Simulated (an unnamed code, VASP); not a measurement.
# SiO2 in two plane-wave programs

Wanted: the spread between two codes on one cell, functional and k mesh. The structure shown is the end of the unnamed-code relaxation below.

Program: the unnamed code. Level of theory: plane waves, with VASP 6.6.1 beside it; PBEsol. Results are calculated unless marked as measured.

### Step 1. The starting structure

It takes space group P3_221 (No. 154, trigonal). Conventional cell: a = 4.971 Å, b = 4.971 Å, c = 5.279 Å, α = 90.00°, β = 90.00°, γ = 120.00°. Si has 4 O at 1.62 Å nearest. Nearest to O lie 2 Si at 1.62 Å. Farther neighbours and most contacts between anions are not listed.

### Step 2. The unnamed code: relaxation, PBEsol

The unnamed code runs on its PAW soft_1 files.

This run makes the geometry at which the two programs are then compared.

input.yaml reads:

```yaml
crystal:
  lattice:
    - [4.9873940025, 0.0, 0.0]
    - [-2.4936970012, 4.3192099048, 0.0]
    - [0.0, 0.0, 5.2793414]
  atoms:
    - { symbol: Si, position: [0.4704934, 0.0, 0.6666667] }
    - { symbol: Si, position: [0.0, 0.4704934, 0.3333333] }
    - { symbol: Si, position: [0.5295066, 0.5295066, 0.0] }
    - { symbol: O, position: [0.4125915, 0.266715, 0.7857042] }
    - { symbol: O, position: [0.733285, 0.1458765, 0.4523708] }
    - { symbol: O, position: [0.8541235, 0.5874085, 0.1190375] }
    - { symbol: O, position: [0.266715, 0.4125915, 0.2142958] }
    - { symbol: O, position: [0.1458765, 0.733285, 0.5476292] }
    - { symbol: O, position: [0.5874085, 0.8541235, 0.8809625] }
kpoints:
  mp_grid: { grid: [7, 7, 5] }
scf:
  occupations: { method: fermi_dirac, width: 0.02 }
hamiltonian:
  xc: pbesol
  pseudopotentials: { kind: paw, paw: { folder: soft_1 }, xc_functional: pbe }
basis:
  ecutwfc: 600
output:
  forces: true
  stress: true
  write_density: true
  write_potential: true
  elf: true
  volumetric_format: npy
relax:
  f_tol: 0.005
  max_steps: 70
  cell: { stress_tol: 0.02, p_target: 0, fix: [c, alpha, beta, gamma] }
```

Run with:

```
$ dft run input.yaml --threads 4 --pin off --max-ram 10240MiB --backend cpu --events-out ev --progress --plain --runs-dir out
```

Numbers of over 12 decimals in the logs are rounded to 6 here.

The log of the run:

```text
Warning: crystal.symmetry: narrowed to the stabiliser of the fixed cell quantities (relax.cell.fix) — unitary ops 6 → 2. The narrowing is safe, since a smaller group never makes results wrong: the run goes on under it, on as many k-points as the starting group would need, or more. Excluded: 4 operations that would move a fixed cell quantity at a test strain (relax.cell.fix fixes c, alpha, beta, gamma). The cell can leave their symmetry as it relaxes.
Engine: dft, aarch64-unknown-linux-gnu
Pseudopotentials: kind: paw
Pseudopotential: Si, paw, valence charge 4, recommended cutoff 420 eV (normal), soft_1/Si.paw
Pseudopotential: O, paw, valence charge 6, recommended cutoff 420 eV (normal), soft_1/O.paw
Functional definition: PBEsol
  exchange = pbesol_x
  correlation = pbesol_c
Crystal: 9 atoms, lattice volume = 113.725 Å³
Basis set: ecut = 600 eV, 3825 PW (Γ), exchange–correlation on 80×80×90 points (8 copies of the dense FFT grid, shifted against one another)
Bands: 33, of which v1, the nominal top of the filled ones, is band 24 counted from 1 (23 counted from 0)
Symmetry: 2 space group operations
k-points: 72 of 245 (time reversal used)
Non-local potential: Si, projectors of the file, l = 0: 2, l = 1: 2, l = 2: 1
Non-local potential: O, projectors of the file, l = 0: 2, l = 1: 2, l = 2: 1
PAW form: soft (Blöchl's): semilocal exchange-correlation on the pseudo side does not see the compensation charge
PAW frozen core: Si, regenerated for the run's functional, and the local potential with it (the file was generated under x = pbe(κ = 0.804, μ = 0.219515), c = pbe(β = 0.066725))
PAW frozen core: O, regenerated for the run's functional, and the local potential with it (the file was generated under x = pbe(κ = 0.804, μ = 0.219515), c = pbe(β = 0.066725))
PAW one-centre angular grid: Si, 110 points (default); XC on 64 Gauss nodes
PAW one-centre angular grid: O, 110 points (default); XC on 64 Gauss nodes
Initial density: superposition of atomic densities (chi_scale 0.1, normalization cell, long waves kept (reshape's long-wave potential 0.02 eV rms))
Initial wavefunctions: pseudopotential atomic-orbital guess
Functional: x = pbesol(κ = 0.804, μ = 0.123457), c = pbesol(β = 0.046)
SCF iter   1: F=—  HF=-5244.307042 eV  |F-HF|=—  |Δ(HF+E_count)|=         —  Δρ=1.24e-1  dr2=1.59e1  ethr=3.10e-3  ⟨swp⟩=7.1  Hψ=12456  notcnv=0  defer=2
preconditioner: auto → Resta (q_TF=auto, 2.363 Å⁻¹)  ε∞=2.8  [insulator: Δε(μ)=7.108 eV  Ē_g=17.988 eV  σ=0.020 eV  W_gap=1.00  n_scr=20 (ndim 8)  ℏωp=24.1 eV  f_vac=0.004  D(μ)=0.00/eV (n_scr^D=0)  ε∞_Penn≈2.8]
SCF iter   2: F=—  HF=-5239.943481 eV  |F-HF|=—  |Δ(HF+E_count)|=    4.36e0  Δρ=4.29e-2  dr2=8.88e-1  ethr=3.10e-3  ⟨swp⟩=3.5  Hψ=5908  notcnv=0  defer=177
SCF iter   3: F=—  HF=-5239.841879 eV  |F-HF|=—  |Δ(HF+E_count)|=   1.02e-1  Δρ=2.07e-2  dr2=2.71e-1  ethr=1.85e-3  ⟨swp⟩=2.0  Hψ=2668  notcnv=0  defer=177
SCF iter   4: F=—  HF=-5239.837328 eV  |F-HF|=—  |Δ(HF+E_count)|=   4.55e-3  Δρ=1.61e-3  dr2=2.66e-3  ethr=5.65e-4  ⟨swp⟩=3.0  Hψ=4393  notcnv=0  defer=177
SCF iter   5: F=—  HF=-5239.842018 eV  |F-HF|=—  |Δ(HF+E_count)|=   4.69e-3  Δρ=3.84e-4  dr2=2.01e-4  ethr=5.54e-6  ⟨swp⟩=3.0  Hψ=4373  notcnv=0  defer=177
SCF iter   6: F=—  HF=-5239.842258 eV  |F-HF|=—  |Δ(HF+E_count)|=   2.40e-4  Δρ=9.39e-5  dr2=1.37e-5  ethr=4.19e-7  ⟨swp⟩=2.0  Hψ=3947  notcnv=0  defer=177
SCF iter   7: F=—  HF=-5239.842322 eV  |F-HF|=—  |Δ(HF+E_count)|=   6.38e-5  Δρ=5.83e-5  dr2=2.69e-6  ethr=2.85e-8  ⟨swp⟩=2.0  Hψ=4104  notcnv=0  defer=177
SCF iter   8: F=—  HF=-5239.842322 eV  |F-HF|=—  |Δ(HF+E_count)|=   5.34e-8  Δρ=1.77e-5  dr2=2.50e-7  ethr=5.61e-9  ⟨swp⟩=2.1  Hψ=3634  notcnv=0  defer=177
SCF iter   9: F=-5239.842322 eV  HF=-5239.842322 eV  |F-HF|=1.80e-8  |Δ(HF+E_count)|=   1.85e-7  Δρ=3.16e-6  dr2=1.05e-8  ethr=2.08e-10  ⟨swp⟩=10.0  Hψ=16265  notcnv=0
SCF 1 converged in 9 iterations: F = -5239.842322 eV  dr2 = 1.05e-8
  greatest PAW one-centre occupation: 0.860 electrons in one spin orbital (limit 2), on the O atom at site 6 (counted from 0), in its partial waves of l = 0
relax step   1: F+E_penalty+E_count = -5239.84232219 eV  Δ(F+E_penalty+E_count) = +0.000e0 eV  max|allowed force component| = 5.809e-1 eV/Å  Δτ_max = 0.0000 Å  P = +3.070 GPa  Ω = 113.725 Å³  fix = [c, alpha, beta, gamma]  reactions: c +6.481 GPa; alpha -0.000, beta +0.000, gamma -0.000 GPa/rad  (9 SCF iters, dr2 threshold 1.00e-7 eV, accepted)
[...]
relax step   4: F+E_penalty+E_count = -5239.87469870 eV  Δ(F+E_penalty+E_count) = -4.235e-3 eV  max|allowed force component| = 2.441e-2 eV/Å  Δτ_max = 0.0280 Å  P = +0.881 GPa  Ω = 113.563 Å³  energy of the carried Pulay correction = +2.353e-5 eV  fix = [c, alpha, beta, gamma]  reactions: c +2.865 GPa; alpha -0.000, beta +0.000, gamma -0.000 GPa/rad  (6 SCF iters, dr2 threshold 3.02e-7 eV, accepted)
[...]
relax step   5: F+E_penalty+E_count = -5239.87547181 eV  Δ(F+E_penalty+E_count) = -7.731e-4 eV  max|allowed force component| = 2.393e-3 eV/Å  Δτ_max = 0.0134 Å  P = +0.944 GPa  Ω = 112.994 Å³  energy of the carried Pulay correction = +1.061e-4 eV  fix = [c, alpha, beta, gamma]  reactions: c +2.829 GPa; alpha +0.000, beta -0.000, gamma +0.000 GPa/rad  (6 SCF iters, dr2 threshold 3.72e-8 eV, accepted)
[...]
relax step   6: F+E_penalty+E_count = -5239.87537390 eV  Δ(F+E_penalty+E_count) = +9.791e-5 eV  max|allowed force component| = 2.385e-3 eV/Å  Δτ_max = 0.0000 Å  P = +0.942 GPa  Ω = 112.994 Å³  fix = [c, alpha, beta, gamma]  reactions: c +2.828 GPa; alpha +0.000, beta -0.000, gamma +0.000 GPa/rad  stress off target by 3.94e-4 GPa on what of the cell is left free  SCF on the basis re-selected at this cell (its energy is not comparable with the rows above)  (5 SCF iters)
basis re-selected at this cell: Δ(F+E_penalty+E_count) = +9.791e-5 eV, ΔP = -0.002 GPa vs the last step (what re-selecting the basis moved, of the pressure what is left beyond the Pulay correction that the steps carried, after the strain that the cell walked since its last selection, with what the two solves' SCF thresholds leave and, on support functions, any second-order correction that the steps lacked; it is no m [...]
SCF converged after 5 iterations
Free energy (F): -5239.875374 eV
Harris-Foulkes:  -5239.875374 eV  (|F-HF|=9.09e-12)
Internal energy: -5239.875374 eV  (E = F + TS)
E sigma→0 (E₀):  -5239.875374 eV
Fermi energy:    5.364505 eV
--- Per-component energies (eV) ---
  E_band       = -207.280647
  E_kinetic    = 1161.825657
  E_local      = -2890.003121  (includes V_loc(G=0)·N_el)
  E_nonlocal   = 383.219973
  E_hartree    = 1051.547638
  E_xc         = -595.157243
  E_vxc        = -691.910009  (∫ρ·V_xc dr)
  E_paw        = -2442.106860  (= ΣΔE_a)
  E_vpaw       = -273.509622  (= ΣTr[D̂ρ^β])
  E_aug_tail   = 0.001220  (compensation charges beyond the density's cutoff)
  E_ewald      = -1909.509047
  E_core_change = 0.306410  (= ΣΔE_core)
  E_smearing   = -0.000000  (= −TS)
  E_closure    = 0.000000  (closes the sum)
  Σ components = -5239.875374   (vs F -5239.875374, Δ=0.00e0)
--- Forces (eV/Å), atoms counted from 1 ---
  atom   1  Si    -0.00238498     0.00000028    -0.00000140
  atom   2  Si     0.00119273    -0.00206531     0.00000140
  atom   3  Si     0.00119174     0.00206415    -0.00000000
  atom   4  O      0.00120568     0.00155506     0.00085054
  atom   5  O     -0.00194887     0.00026783     0.00084937
  atom   6  O      0.00074032    -0.00182067     0.00084780
  atom   7  O      0.00074388     0.00182168    -0.00085054
  atom   8  O      0.00120638    -0.00155385    -0.00084937
  atom   9  O     -0.00194690    -0.00026920    -0.00084780
  max |Σ_I F_I| component: 2.28e-8 eV/Å
--- Stress (GPa, compression-positive) ---
       -0.000389      -0.000008       0.000010
       -0.000008      -0.000398      -0.000006
        0.000005      -0.000003       2.827852
  P = ⅓ Tr σ = 0.9424 GPa (9.424 kbar)
--- Band table (eV; the first three rows and the last of 72) ---
  k-point 0: bands = [... 20 lower, 1.4447, 1.5481, 2.1521, 2.1521, 8.2158, 11.5536, 11.5536, 12.0994, ... 5 higher]
  k-point 1: bands = [... 20 lower, 1.3526, 1.6750, 2.2193, 2.3326, 8.6267, 11.4618, 11.6245, 11.6365, ... 5 higher]
  k-point 2: bands = [... 20 lower, 1.1481, 1.9898, 2.2892, 2.3806, 9.6275, 10.7677, 11.4688, 11.7752, ... 5 higher]
  k-point 71: bands = [... 20 lower, 1.5947, 1.6291, 2.1691, 2.3182, 10.4670, 11.3444, 11.6332, 12.2023, ... 5 higher]
--- Relaxed structure (5 steps of the walk, 5 accepted, 1 SCFs on fresh bases) ---
  F+E_penalty+E_count = -5239.87537390 eV   max|allowed force component| = 2.385e-3 eV/Å   (the final SCF, on the basis selected at the relaxed cell)
  cell:  # Å, volume = 112.9937 Å³
    - [4.971323, -2.8774562699734454e-11, 0]
    - [-2.485662, 4.305292, 0]
    - [0, 0, 5.2793414]
  atoms:
    - { symbol: Si, position: [0.466759, -3.2698563752373386e-8, 0.666667] }
    - { symbol: Si, position: [-3.2698563745547915e-8, 0.466759, 0.333333] }
    - { symbol: Si, position: [0.533241, 0.533241, -1.9586006052484102e-19] }
    - { symbol: O, position: [0.411634, 0.271638, 0.779021] }
    - { symbol: O, position: [0.728362, 0.139996, 0.445687] }
    - { symbol: O, position: [0.860004, 0.588366, 0.112354] }
    - { symbol: O, position: [0.271638, 0.411634, 0.220979] }
    - { symbol: O, position: [0.139996, 0.728362, 0.554313] }
    - { symbol: O, position: [0.588366, 0.860004, 0.887646] }
```

Together with a second run for the bands (not shown), it took 51 s on 4 threads of Arm Neoverse V2, shared host.

### Step 3. VASP: single point, PBEsol, pair 1

The same cell, functional, mesh and smearing now go to VASP, with its own data sets.

Lines of VASP's logs that name or quote its potential files are left out.

INCAR reads:

```
SYSTEM = SiO2
PREC = Accurate
ENCUT = 600
EDIFF = 1E-06
NELM = 120
ISMEAR = -1
SIGMA = 0.02
LREAL = .FALSE.
ALGO = Normal
GGA = PS
NBANDS = 33
LORBIT = 11
LWAVE = .FALSE.
LCHARG = .FALSE.
ISIF = 2
LASPH = .TRUE.
GGA_COMPAT = .FALSE.
EFERMI = MIDGAP
KPAR = 2
```

POSCAR reads:

```
SiO2
1.0
    4.9713234027      0.0000000000      0.0000000000
   -2.4856617013      4.3052923572      0.0000000000
    0.0000000000      0.0000000000      5.2793414000
Si O
3 6
Direct
    0.4667585557      0.9999999673      0.6666666667
    0.9999999673      0.4667585557      0.3333333333
    0.5332413789      0.5332413789      1.0000000000
    0.4116338968      0.2716377930      0.7790208392
    0.7283621416      0.1399960711      0.4456875058
    0.8600038635      0.5883660378      0.1123541725
    0.2716377930      0.4116338968      0.2209791608
    0.1399960711      0.7283621416      0.5543124942
    0.5883660378      0.8600038635      0.8876458275
```

KPOINTS reads:

```
Automatic mesh
0
Gamma
7 7 5
0 0 0
```

Potentials, in the order of the species: Si and O (PBE family, release 64).

Run with:

```
$ mpirun -np 2 vasp_std
```

The log of the run:

```text
[banner, memory and clock lines left out]
running    2 mpi-ranks, on    1 nodes
 distrk:  each k-point on    1 cores,    2 groups
 distr:  one band on    1 cores,    1 groups

 POSCAR found type information on POSCAR SiO
 POSCAR found :  2 types and       9 ions
|                                                                             |
|               ----> ADVICE to this user running VASP <----                  |
|                                                                             |
|     You enforced a specific xc type in the INCAR file but a different       |
|     [... a line on the potential file left out ...]
|     I HOPE YOU KNOW WHAT YOU ARE DOING!                                     |
|                                                                             |

 LDA part: xc-table for (Slater+PW92), standard interpolation
 POSCAR, INCAR and KPOINTS ok, starting setup
 FFT: planning ... GRIDC
 FFT: planning ... GRID_SOFT
 FFT: planning ... GRID
 WAVECAR not read
 entering main loop
       N       E                     dE             d eps       ncg     rms          rms(c)
DAV:   1     0.294590413625E+03    0.29459E+03   -0.27287E+04  2112   0.151E+03
DAV:   2    -0.627190147048E+02   -0.35731E+03   -0.34452E+03  2711   0.318E+02
DAV:   3    -0.823491937972E+02   -0.19630E+02   -0.19541E+02  2664   0.791E+01
DAV:   4    -0.825695165678E+02   -0.22032E+00   -0.22010E+00  2615   0.936E+00
DAV:   5    -0.825728146392E+02   -0.32981E-02   -0.32967E-02  2672   0.113E+00    0.245E+01
DAV:   6    -0.740762309199E+02    0.84966E+01   -0.32024E+01  2536   0.302E+01    0.121E+01
DAV:   7    -0.740170345142E+02    0.59196E-01   -0.92114E-01  2576   0.473E+00    0.443E+00
DAV:   8    -0.739868477268E+02    0.30187E-01   -0.45049E-02  2608   0.165E+00    0.154E+00
DAV:   9    -0.739911072348E+02   -0.42595E-02   -0.17327E-02  2552   0.975E-01    0.335E-01
DAV:  10    -0.739926962435E+02   -0.15890E-02   -0.32328E-03  2600   0.300E-01    0.949E-02
DAV:  11    -0.739926560277E+02    0.40216E-04   -0.10277E-03  2640   0.185E-01    0.230E-02
DAV:  12    -0.739926576474E+02   -0.16197E-05   -0.37213E-05  2648   0.365E-02    0.153E-02
DAV:  13    -0.739926607566E+02   -0.31092E-05   -0.15320E-05  2584   0.206E-02    0.381E-03
DAV:  14    -0.739926612216E+02   -0.46494E-06   -0.56732E-07  1896   0.447E-03
   1 F= -.73992661E+02 E0= -.73992661E+02  d E =0.000000E+00
```

From OUTCAR (step 3):

```text
ion  position               nearest neighbor table
   1  0.467  1.000  0.667-   4 1.62   8 1.62   9 1.62   5 1.62   3 3.06   3 3.06   2 3.06   2 3.06

  LATTYP: Found a hexagonal cell.
 ALAT       =     4.9713234027
 C/A-ratio  =     1.0619589539

 Subroutine GETGRP returns: Found  6 space group operations
 (whereof  2 operations were pure point group operations)

The static configuration has the point symmetry C_2 .
 The point group associated with its full space group is D_3 .

 Found     32 irreducible k-points:

   k-points           NKPTS =     32   k-points in BZ     NKDIM =     32   number of bands    NBANDS=     33

   dimension x,y,z NGX =    40 NGY =   40 NGZ =   42
   dimension x,y,z NGXF=    80 NGYF=   80 NGZF=   84

   ENCUT  =  600.0 eV  44.10 Ry    6.64 a.u.   9.93  9.93 10.54*2*pi/ulx,y,z

   NELECT =      48.0000    total number of electrons

 k-points in reciprocal lattice and weights: Automatic mesh
   0.00000000  0.00000000  0.00000000       0.004
   0.14285714  0.00000000  0.00000000       0.024
   0.28571429  0.00000000  0.00000000       0.024
   0.42857143  0.00000000  0.00000000       0.024
   0.14285714  0.14285714  0.00000000       0.024
   0.28571429  0.14285714  0.00000000       0.049
   0.42857143  0.14285714  0.00000000       0.024
   0.28571429  0.28571429  0.00000000       0.024
   0.00000000  0.00000000  0.20000000       0.008
[...]
0.42857143  0.14285714  0.40000000       0.049
   0.28571429  0.28571429  0.40000000       0.049

 average (electrostatic) potential at core
       1 -86.1978       2 -86.1978       3 -86.1978       4 -72.3071       5 -72.3071
       6 -72.3071       7 -72.3071       8 -72.3071       9 -72.3071

 E-fermi :   3.9231

 k-point     1 :       0.0000    0.0000    0.0000
  band No.  band energies     occupation
    ...
     20       0.0317      2.00000
     21       0.0317      2.00000
     22       0.1352      2.00000
     23       0.7328      2.00000
     24       0.7328      2.00000
     25       6.7984      0.00000
     26      10.1196      0.00000
     27      10.1196      0.00000
     28      10.6705      0.00000
     29      10.6705      0.00000
    ...

 k-point     2 :       0.1429    0.0000    0.0000
  band No.  band energies     occupation
    ...
     20      -0.0296      2.00000
     21       0.0284      2.00000
     22       0.1163      2.00000
     23       0.7765      2.00000
     24       0.8001      2.00000
     25       7.1193      0.00000
     26      10.0907      0.00000
     27      10.1338      0.00000
     28      10.6568      0.00000
     29      10.7571      0.00000
    ...

 k-point     3 :       0.2857    0.0000    0.0000
  band No.  band energies     occupation
    ...
     20      -0.0768      2.00000
     21      -0.0118      2.00000
     22       0.1913      2.00000
     23       0.8190      2.00000
     24       0.9168      2.00000
     25       7.9171      0.00000
     26      10.1094      0.00000
     27      10.1245      0.00000
     28      10.7490      0.00000
     29      10.9851      0.00000
    ...

  Total        0.2034269      0.2034269      2.2011795      0.0000000     -0.0000000      0.0000000
  in kB        2.8844608      2.8844608     31.2112835      0.0000000     -0.0000000      0.0000000
  external PRESSURE =      12.3267350 kB  Pullay stress =       0.0000000 kB

  energy-cutoff  :      600.00
  volume of cell :      112.99
      direct lattice vectors                 reciprocal lattice vectors
     4.971323403  0.000000000  0.000000000     0.201153681  0.116136132  0.000000000
    -2.485661701  4.305292357  0.000000000     0.000000000  0.232272263  0.000000000
     0.000000000  0.000000000  5.279341400     0.000000000  0.000000000  0.189417566

 POSITION                                       TOTAL-FORCE (eV/Angst)
 -----------------------------------------------------------------------------------
     -0.16525      4.30529      3.51956        -0.021703     -0.000000     -0.000000
      3.81112      2.00953      1.75978         0.010852     -0.018796      0.000000
      1.32546      2.29576      0.00000         0.010852      0.018796      0.000000
      1.37117      1.16948      4.11272        -0.009471      0.009092     -0.006597
      3.27294      0.60272      2.35294        -0.003138     -0.012748     -0.006597
      2.81288      2.53309      0.59316         0.012609      0.003657     -0.006597
      0.32722      1.77220      1.16662         0.012609     -0.003657      0.006597
     -1.11450      3.13581      2.92640        -0.009471     -0.009092      0.006597
      0.78728      3.70257      4.68619        -0.003138      0.012748      0.006597
 -----------------------------------------------------------------------------------
    total drift:                                0.000600      0.001039     -0.000000

  FREE ENERGIE OF THE ION-ELECTRON SYSTEM (eV)
  ---------------------------------------------------
  free  energy   TOTEN  =       -73.9926612216 eV

  energy  without entropy=      -73.9926612216  energy(sigma->0) =      -73.99266122

 total charge
# of ion       s       p       d       tot
------------------------------------------
    1        0.649   1.002   0.000   1.650
    2        0.649   1.002   0.000   1.650
    3        0.649   1.002   0.000   1.650
    4        1.543   3.680   0.000   5.223
    5        1.543   3.680   0.000   5.223
    6        1.543   3.680   0.000   5.223
    7        1.543   3.680   0.000   5.223
    8        1.543   3.680   0.000   5.223
    9        1.543   3.680   0.000   5.223
--------------------------------------------------
tot         11.201  25.085   0.000  36.286

[... 3 further parts left out ...]
```

The run ends at a pressure of 1.23 GPa, with forces up to 0.022 eV/Å.

### Step 4. Comparison

Known differences besides the potentials themselves: the unnamed code makes its cores anew for this functional, VASP keeps those of its PBE data sets; the unnamed code's pressure holds a Pulay correction, VASP's none. Total energies have different zeros and are not compared.

The two programs side by side:

| quantity | unnamed code | VASP | difference |
| --- | --- | --- | --- |
| pressure (GPa) | 0.94 | 1.23 | -0.29 |
| gap on the k mesh (eV) | 5.753 | 5.751 | +0.002 |

The largest component of a force difference here is 19 meV/Å. A gap on the mesh is an upper bound, since the band edges may lie between its points.

(Part 1 of 2 ends here.)

[Lines on the potential files, build, host, timing and source positions are cut from VASP's logs without a mark.]

[Logs are printed without paths, hosts, clocks, repeated set-up lines and the standing remarks that a program may print on its own settings, such as how far it seeks lower states.]

[Hosts, paths, dates, database ids (printed as entryN), source tags and the programs' standing remarks are cut or masked in the printed files.]

[VASP runs that did not converge can be left out without a line of their own.]
